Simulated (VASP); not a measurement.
# SbPd (P6_3/mmc) in VASP: single point with r2SCAN

Aim: the single point of SbPd with r2SCAN.

Everything below comes from runs of VASP 6.6.1. Logs are shortened: lines on timing, memory, paths and dates and some standing lists are left out, and cuts for length are marked.

## 1. The cell of the first run

The structure is hexagonal, space group P6_3/mmc (No. 194). Conventional cell: a = 4.070 Å, b = 4.070 Å, c = 5.582 Å, α = 90.00°, β = 90.00°, γ = 120.00°. Within 3.7 Å of Sb (site symmetry -6m2) lie 6 Pd at 2.73 Å and 6 Sb at 3.65 Å. Pd (site symmetry -3m) has 6 Sb at 2.73 Å and 2 Pd at 2.79 Å within 3.6 Å.

## 2. Single point, r2SCAN

The input, POSCAR:

```
SbPd
1.0
    4.0699982506      0.0000000000      0.0000000000
   -2.0349991253      3.5247218784      0.0000000000
    0.0000000000      0.0000000000      5.5819996160
Sb Pd
2 2
Direct
    0.3333333333      0.6666666667      0.2500000000
    0.6666666667      0.3333333333      0.7500000000
    0.0000000000      0.0000000000      0.0000000000
    0.0000000000      0.0000000000      0.5000000000
```

The input, INCAR.step1:

```
SYSTEM = SbPd
ALGO     = Normal         ! electronic algorithm
EDIFF    = 1E-4           ! SCF threshold, eV
ENCUT    = 520            ! plane-wave cutoff, eV
GGA      = PE             ! functional
ISMEAR   = 0              ! smearing method
LASPH    = .True.         ! aspherical terms in the spheres
LCHARG   = .False.        ! write CHGCAR
LREAL    = .False.        ! projectors in reciprocal space
LWAVE    = .True.         ! write WAVECAR
NBANDS   = 23             ! bands
NELM     = 100            ! most SCF steps
PREC     = Accurate       ! precision mode
SIGMA    = 0.05           ! smearing width, eV
```

The input, INCAR.step2:

```
SYSTEM = SbPd
ALGO     = Normal         ! electronic algorithm
EDIFF    = 1E-6           ! SCF threshold, eV
ENCUT    = 520            ! plane-wave cutoff, eV
ISIF     = 2              ! what is computed and relaxed
ISMEAR   = 0              ! smearing method
ISTART   = 1            
LASPH    = .True.         ! aspherical terms in the spheres
LCHARG   = .False.        ! write CHGCAR
LMIXTAU  = .True.       
LREAL    = .False.        ! projectors in reciprocal space
LWAVE    = .False.        ! write WAVECAR
METAGGA  = R2SCAN         ! meta-GGA
NBANDS   = 23             ! bands
NELM     = 100            ! most SCF steps
PREC     = Accurate       ! precision mode
SIGMA    = 0.05           ! smearing width, eV
```

The input, KPOINTS:

```
k-points
0
Gamma
  10 10 6
  0 0 0
```

Potentials or basis: VASP PAW PBE potentials, release 64 (Sb, Pd).

The run is started by

```console
> cat potpaw_PBE.64/Sb/POTCAR potpaw_PBE.64/Pd/POTCAR > POTCAR
> cp INCAR.step1 INCAR
> mpirun -np 1 vasp_std > vasp.out
> cp INCAR.step2 INCAR
> mpirun -np 1 vasp_std > vasp.out
```

OUTCAR:

```text
SYSTEM = SbPd
   EDIFF = 1E-6
   ENCUT = 520
   ISIF = 2
   ISMEAR = 0
   ISTART = 1
   LASPH = .True.
   LREAL = .False.
   METAGGA = R2SCAN
   NELM = 100
   PREC = Accurate

 ion  position               nearest neighbor table
   1  0.333  0.667  0.250-   3 2.73   4 2.73   3 2.73   4 2.73   3 2.73   4 2.73   2 3.65   2 3.65
                             2 3.65   2 3.65   2 3.65   2 3.65
   2  0.667  0.333  0.750-   3 2.73   4 2.73   3 2.73   4 2.73   3 2.73   4 2.73   1 3.65   1 3.65
                             1 3.65   1 3.65   1 3.65   1 3.65
   3  0.000  0.000  0.000-   1 2.73   2 2.73   2 2.73   1 2.73   2 2.73   1 2.73   4 2.79   4 2.79

   4  0.000  0.000  0.500-   1 2.73   2 2.73   2 2.73   1 2.73   2 2.73   1 2.73   3 2.79   3 2.79

  LATTYP: Found a hexagonal cell.
 ALAT       =     4.0699982506
 C/A-ratio  =     1.3714992667

  Lattice vectors:

 A1 = (   4.0699982506,   0.0000000000,   0.0000000000)
 A2 = (  -2.0349991253,   3.5247218784,   0.0000000000)
 A3 = (   0.0000000000,   0.0000000000,   5.5819996160)

Analysis of symmetry for initial positions (statically):
=====================================================================
 Subroutine PRICEL returns:
 Original cell was already a primitive cell.

 Routine SETGRP: Setting up the symmetry group for a
 hexagonal supercell.

 Subroutine GETGRP returns: Found 24 space group operations
 (whereof 12 operations were pure point group operations)
 out of a pool of 24 trial point group operations.

The static configuration has the point symmetry D_3d.
 The point group associated with its full space group is D_6h.

Analysis of symmetry for dynamics (positions and initial velocities):
=====================================================================
 Subroutine PRICEL returns:
 Original cell was already a primitive cell.

 Routine SETGRP: Setting up the symmetry group for a
 hexagonal supercell.

 Subroutine GETGRP returns: Found 24 space group operations
 (whereof 12 operations were pure point group operations)
 out of a pool of 24 trial point group operations.

The dynamic configuration has the point symmetry D_3d.
 The point group associated with its full space group is D_6h.

 Subroutine INISYM returns: Found 24 space group operations
 (whereof 12 operations are pure point group operations),
 and found     1 'primitive' translations

----------------------------------------------------------------------------------------

                                     Primitive cell

  volume of cell :      80.0772

  direct lattice vectors                    reciprocal lattice vectors
     4.069998251  0.000000000  0.000000000     0.245700351  0.141855164  0.000000000
    -2.034999125  3.524721878  0.000000000     0.000000000  0.283710328  0.000000000
     0.000000000  0.000000000  5.581999616     0.000000000  0.000000000  0.179147271

  length of vectors
     4.069998251  4.069998251  5.581999616     0.283710328  0.283710328  0.179147271

  position of ions in fractional coordinates (direct lattice)
     0.333333333  0.666666667  0.250000000
     0.666666667  0.333333333  0.750000000
     0.000000000  0.000000000  0.000000000
     0.000000000  0.000000000  0.500000000

  ion indices of the primitive-cell ions
   primitive index   ion index
                 1           1
                 2           2
                 3           3
                 4           4

----------------------------------------------------------------------------------------

 KPOINTS: k-points

Automatic generation of k-mesh.
 Grid dimensions read from file:
 generate k-points for:   10   10    6

 Generating k-lattice:

  Cartesian coordinates                     Fractional coordinates (reciprocal lattice)
     0.024570035  0.014185516  0.000000000     0.100000000  0.000000000  0.000000000
     0.000000000  0.028371033  0.000000000     0.000000000  0.100000000  0.000000000
     0.000000000  0.000000000  0.029857879     0.000000000  0.000000000  0.166666667

  Length of vectors
     0.028371033  0.028371033  0.029857879

  Shift w.r.t. Gamma in fractional coordinates (k-lattice)
     0.000000000  0.000000000  0.000000000

 Subroutine IBZKPT returns following result:
 ===========================================

 Found     56 irreducible k-points:

 Following reciprocal coordinates:
            Coordinates               Weight
  0.000000  0.000000  0.000000      1.000000
  0.100000  0.000000  0.000000      6.000000
  0.200000  0.000000  0.000000      6.000000
  0.300000  0.000000  0.000000      6.000000
  0.400000  0.000000  0.000000      6.000000
  0.500000  0.000000  0.000000      3.000000
[... 16 lines left out ...]
  0.300000  0.100000  0.166667     24.000000
  0.400000  0.100000  0.166667     24.000000
 [... further k-points ...]
   k-points           NKPTS =     56   k-points in BZ     NKDIM =     56   number of bands    NBANDS=     23
   number of dos      NEDOS =    301   number of ions     NIONS =      4
   total plane-waves  NPLWV =  37800
   dimension x,y,z NGX =    30 NGY =   30 NGZ =   42
   dimension x,y,z NGXF=    60 NGYF=   60 NGZF=   84
   ions per type =               2   2
   NGX,Y,Z   is equivalent  to a cutoff of  12.25, 12.25, 12.51 a.u.
   NGXF,Y,Z  is equivalent  to a cutoff of  24.51, 24.51, 25.02 a.u.
 SYSTEM =  SbPd
   PREC   = accura    normal or accurate (medium, high low for compatibility)
   ISTART =      1    job   : 0-new  1-cont  2-samecut
   ICHARG =      0    charge: 1-file 2-atom 10-const
   ISPIN  =      1    spin polarized calculation?
   LNONCOLLINEAR =      F non collinear calculations
   LSORBIT =      F    spin-orbit coupling
   LASPH  =      T    aspherical Exc in radial PAW
   ENCUT  =  520.0 eV  38.22 Ry    6.18 a.u.   7.57  7.57 10.38*2*pi/ulx,y,z
   NELM   =    100;   NELMIN=  2; NELMDL=  0     # of ELM steps
   EDIFF  = 0.1E-05   stopping-criterion for ELM
   LREAL  =      F    real-space projection
   EDIFFG = 0.1E-04   stopping-criterion for IOM
   NSW    =      0    number of steps for IOM
   IBRION =     -1    ionic relax: 0-MD 1-quasi-New 2-CG
   NFREE  =      0    steps in history (QN), initial steepest desc. (CG)
   ISIF   =      2    stress and relaxation
   ISYM   =      2    0-nonsym 1-usesym 2-fastsym
   POTIM  = 0.5000    time-step for ionic-motion
   TEBEG  =    0.0;   TEEND  =   0.0 temperature during run
   PSTRESS=    0.0 pullay stress
   NELECT =      30.0000    total number of electrons
   NUPDOWN=      -1.0000    fix difference up-down
   EMIN   =  10.00;   EMAX   =-10.00  energy-range for DOS
   EFERMI =   0.00;   METHOD = LEGACY
   ISMEAR =     0;   SIGMA  =   0.05  broadening in eV -4-tet -1-fermi 0-gaus
   EFERMI_NEDOS =   21; number of points for ismear=-14 and -15
   IALGO  =     38    algorithm
   IMIX   =      4    mixing-type and parameters
     AMIX     =   0.40;   BMIX     =  1.00
     AMIX_MAG =   1.60;   BMIX_MAG =  1.00
  volume/ion in A,a.u.               =      20.02       135.10
  Fermi-wavevector in a.u.,A,eV,Ry     =   1.180173  2.230203 18.950303  1.392808
  Thomas-Fermi vector in A             =   2.316470
   LORBIT       =      0    0 simple, 1 ext, 2 COOP (PROOUT), +10 PAW based schemes
   METAGGA = R2SCAN    functional components
   LHFCALC =     F    Hartree Fock is set to
   AEXX    =    0.0000 exact exchange contribution
   IVDW    =     0    specifies the selected vdW correction
   LEPSILON=     F    determine dielectric tensor
   LRPA    =     F    only Hartree local field effects (RPA)
 non-spin polarized calculation
 Gauss-broadening in eV      SIGMA  =   0.05
  energy-cutoff  :      520.00
  volume of cell :       80.08
 maximum number of plane-waves:      2182
   NGX = 15   NGY = 15   NGZ = 21

 number of electron      30.0000002 magnetization

 Free energy of the ion-electron system (eV)
  ---------------------------------------------------
  ext. energy  EPLUGINS =         0.00000000
  ---------------------------------------------------
  free energy    TOTEN  =       -99.03396322 eV

  energy without entropy =      -99.03254733  energy(sigma->0) =      -99.03325527

 E-fermi :   9.6054     XC(G=0): -12.0973

 val. band max:        9.5881490556   @ k =   0.2000   0.0000   0.3333
 cond. band min:       9.6678391992   @ k =   0.3000   0.0000   0.3333
 fundamental gap:      0.0796901436
 Fermi energy:         9.6053688554

 k-point     1 :       0.0000    0.0000    0.0000
  band No.  band energies     occupation
      1      -3.0670      2.00000
      2       0.5446      2.00000
      3       3.0948      2.00000
      4       4.0465      2.00000
      5       4.0465      2.00000
      6       4.5946      2.00000
[... 15 lines left out ...]
     22      15.9160      0.00000
     23      18.6968      0.00000

 k-point     2 :       0.1000    0.0000    0.0000
  band No.  band energies     occupation
      1      -2.9453      2.00000
      2       0.4585      2.00000
      3       3.2396      2.00000
      4       4.0822      2.00000
      5       4.2075      2.00000
      6       4.5818      2.00000
[... 15 lines left out ...]
     22      16.6495      0.00000
     23      17.6187      0.00000

 k-point     3 :       0.2000    0.0000    0.0000
  band No.  band energies     occupation
      1      -2.5902      2.00000
      2       0.2472      2.00000
      3       3.6565      2.00000
      4       4.1603      2.00000
      5       4.4859      2.00000
      6       4.6070      2.00000
[... 15 lines left out ...]
     22      17.0163      0.00000
     23      17.2198      0.00000

 k-point     4 :       0.3000    0.0000    0.0000
  band No.  band energies     occupation
      1      -2.0375      2.00000
      2      -0.0154      2.00000
      3       4.0427      2.00000
      4       4.2092      2.00000
      5       4.2537      2.00000
      6       4.7476      2.00000
[... 15 lines left out ...]
     22      16.1717      0.00000
     23      18.1240      0.00000

 k-point     5 :       0.4000    0.0000    0.0000
  band No.  band energies     occupation
      1      -1.3718      2.00000
      2      -0.3190      2.00000
      3       3.3067      2.00000
      4       4.2026      2.00000
      5       4.6597      2.00000
      6       4.7185      2.00000
[... 434 lines left out ...]
 k-point    22 :       0.2000    0.1000    0.1667
  band No.  band energies     occupation
      1      -2.1337      2.00000
      2      -0.1278      2.00000
      3       3.8333      2.00000
      4       4.2153      2.00000
      5       4.5064      2.00000
      6       4.9014      2.00000
[... 15 lines left out ...]
     22      16.9978      0.00000
     23      17.6155      0.00000

 k-point    23 :       0.3000    0.1000    0.1667
  band No.  band energies     occupation
      1      -1.5430      2.00000
      2      -0.2582      2.00000
      3       3.7034      2.00000
      4       4.1432      2.00000
      5       4.3953      2.00000
      6       4.7918      2.00000
[... 15 lines left out ...]
     22      17.7958      0.00000
     23      18.2144      0.00000

 k-point    24 :       0.4000    0.1000    0.1667
  band No.  band energies     occupation
      1      -0.9383      2.00000
      2      -0.4956      2.00000
      3       3.1416      2.00000
      4       4.1503      2.00000
      5       4.5892      2.00000
      6       4.7345      2.00000
[... 15 lines left out ...]
     22      18.3319      0.00000
     23      19.6213      0.00000

 [... further k-points ...]

------------------------ aborting loop because EDIFF is reached ----------------------------------------

  FORCE on cell =-STRESS in cart. coord.  units (eV):
  Direction    XX          YY          ZZ          XY          YZ          ZX
  --------------------------------------------------------------------------------------
  -------------------------------------------------------------------------------------
  Total        1.8527368      1.8527368      1.9836940     -0.0000000      0.0000000      0.0000000
  in kB       37.0693887     37.0693887     39.6895697     -0.0000000      0.0000000      0.0000000
  external PRESSURE =      37.9427824 kB  Pullay stress =       0.0000000 kB

 VOLUME and BASIS-vectors are now :
 -----------------------------------------------------------------------------
  energy-cutoff  :      520.00
  volume of cell :       80.08
      direct lattice vectors                 reciprocal lattice vectors
     4.069998251  0.000000000  0.000000000     0.245700351  0.141855164  0.000000000
    -2.034999125  3.524721878  0.000000000     0.000000000  0.283710328  0.000000000
     0.000000000  0.000000000  5.581999616     0.000000000  0.000000000  0.179147271

 POSITION                                       TOTAL-FORCE (eV/Angst)
 -----------------------------------------------------------------------------------
     -0.00000      2.34981      1.39550         0.000000      0.000000      0.000000
      2.03500      1.17491      4.18650        -0.000000     -0.000000      0.000000
      0.00000      0.00000      0.00000         0.000000      0.000000      0.000000
      0.00000      0.00000      2.79100         0.000000      0.000000      0.000000
 -----------------------------------------------------------------------------------
    total drift:                               -0.000000      0.000000      0.000000

  FREE ENERGIE OF THE ION-ELECTRON SYSTEM (eV)
  ---------------------------------------------------
  free  energy   TOTEN  =       -99.0339632161 eV

  energy  without entropy=      -99.0325473331  energy(sigma->0) =      -99.03325527
```

Wall time 8 min (1 thread of AMD EPYC 7R43 (Zen 3), shared host); peak memory 0.22 GiB.

Results:

| Property | Result |
| --- | --- |
| Free energy | -99.0340 eV |
| Pressure | 3.8 GPa |
| Band gap on the k mesh | zero (bands 15 and 16 overlap by 4.16 eV) |

Caveat: the cell stands under pressure; the PAW data sets were made with another functional, which shifts forces and pressure a little; spin-orbit coupling is left out, which moves the levels of the heavy elements.

The gap in the log of VASP goes by the Fermi energy; the results here count the filled bands.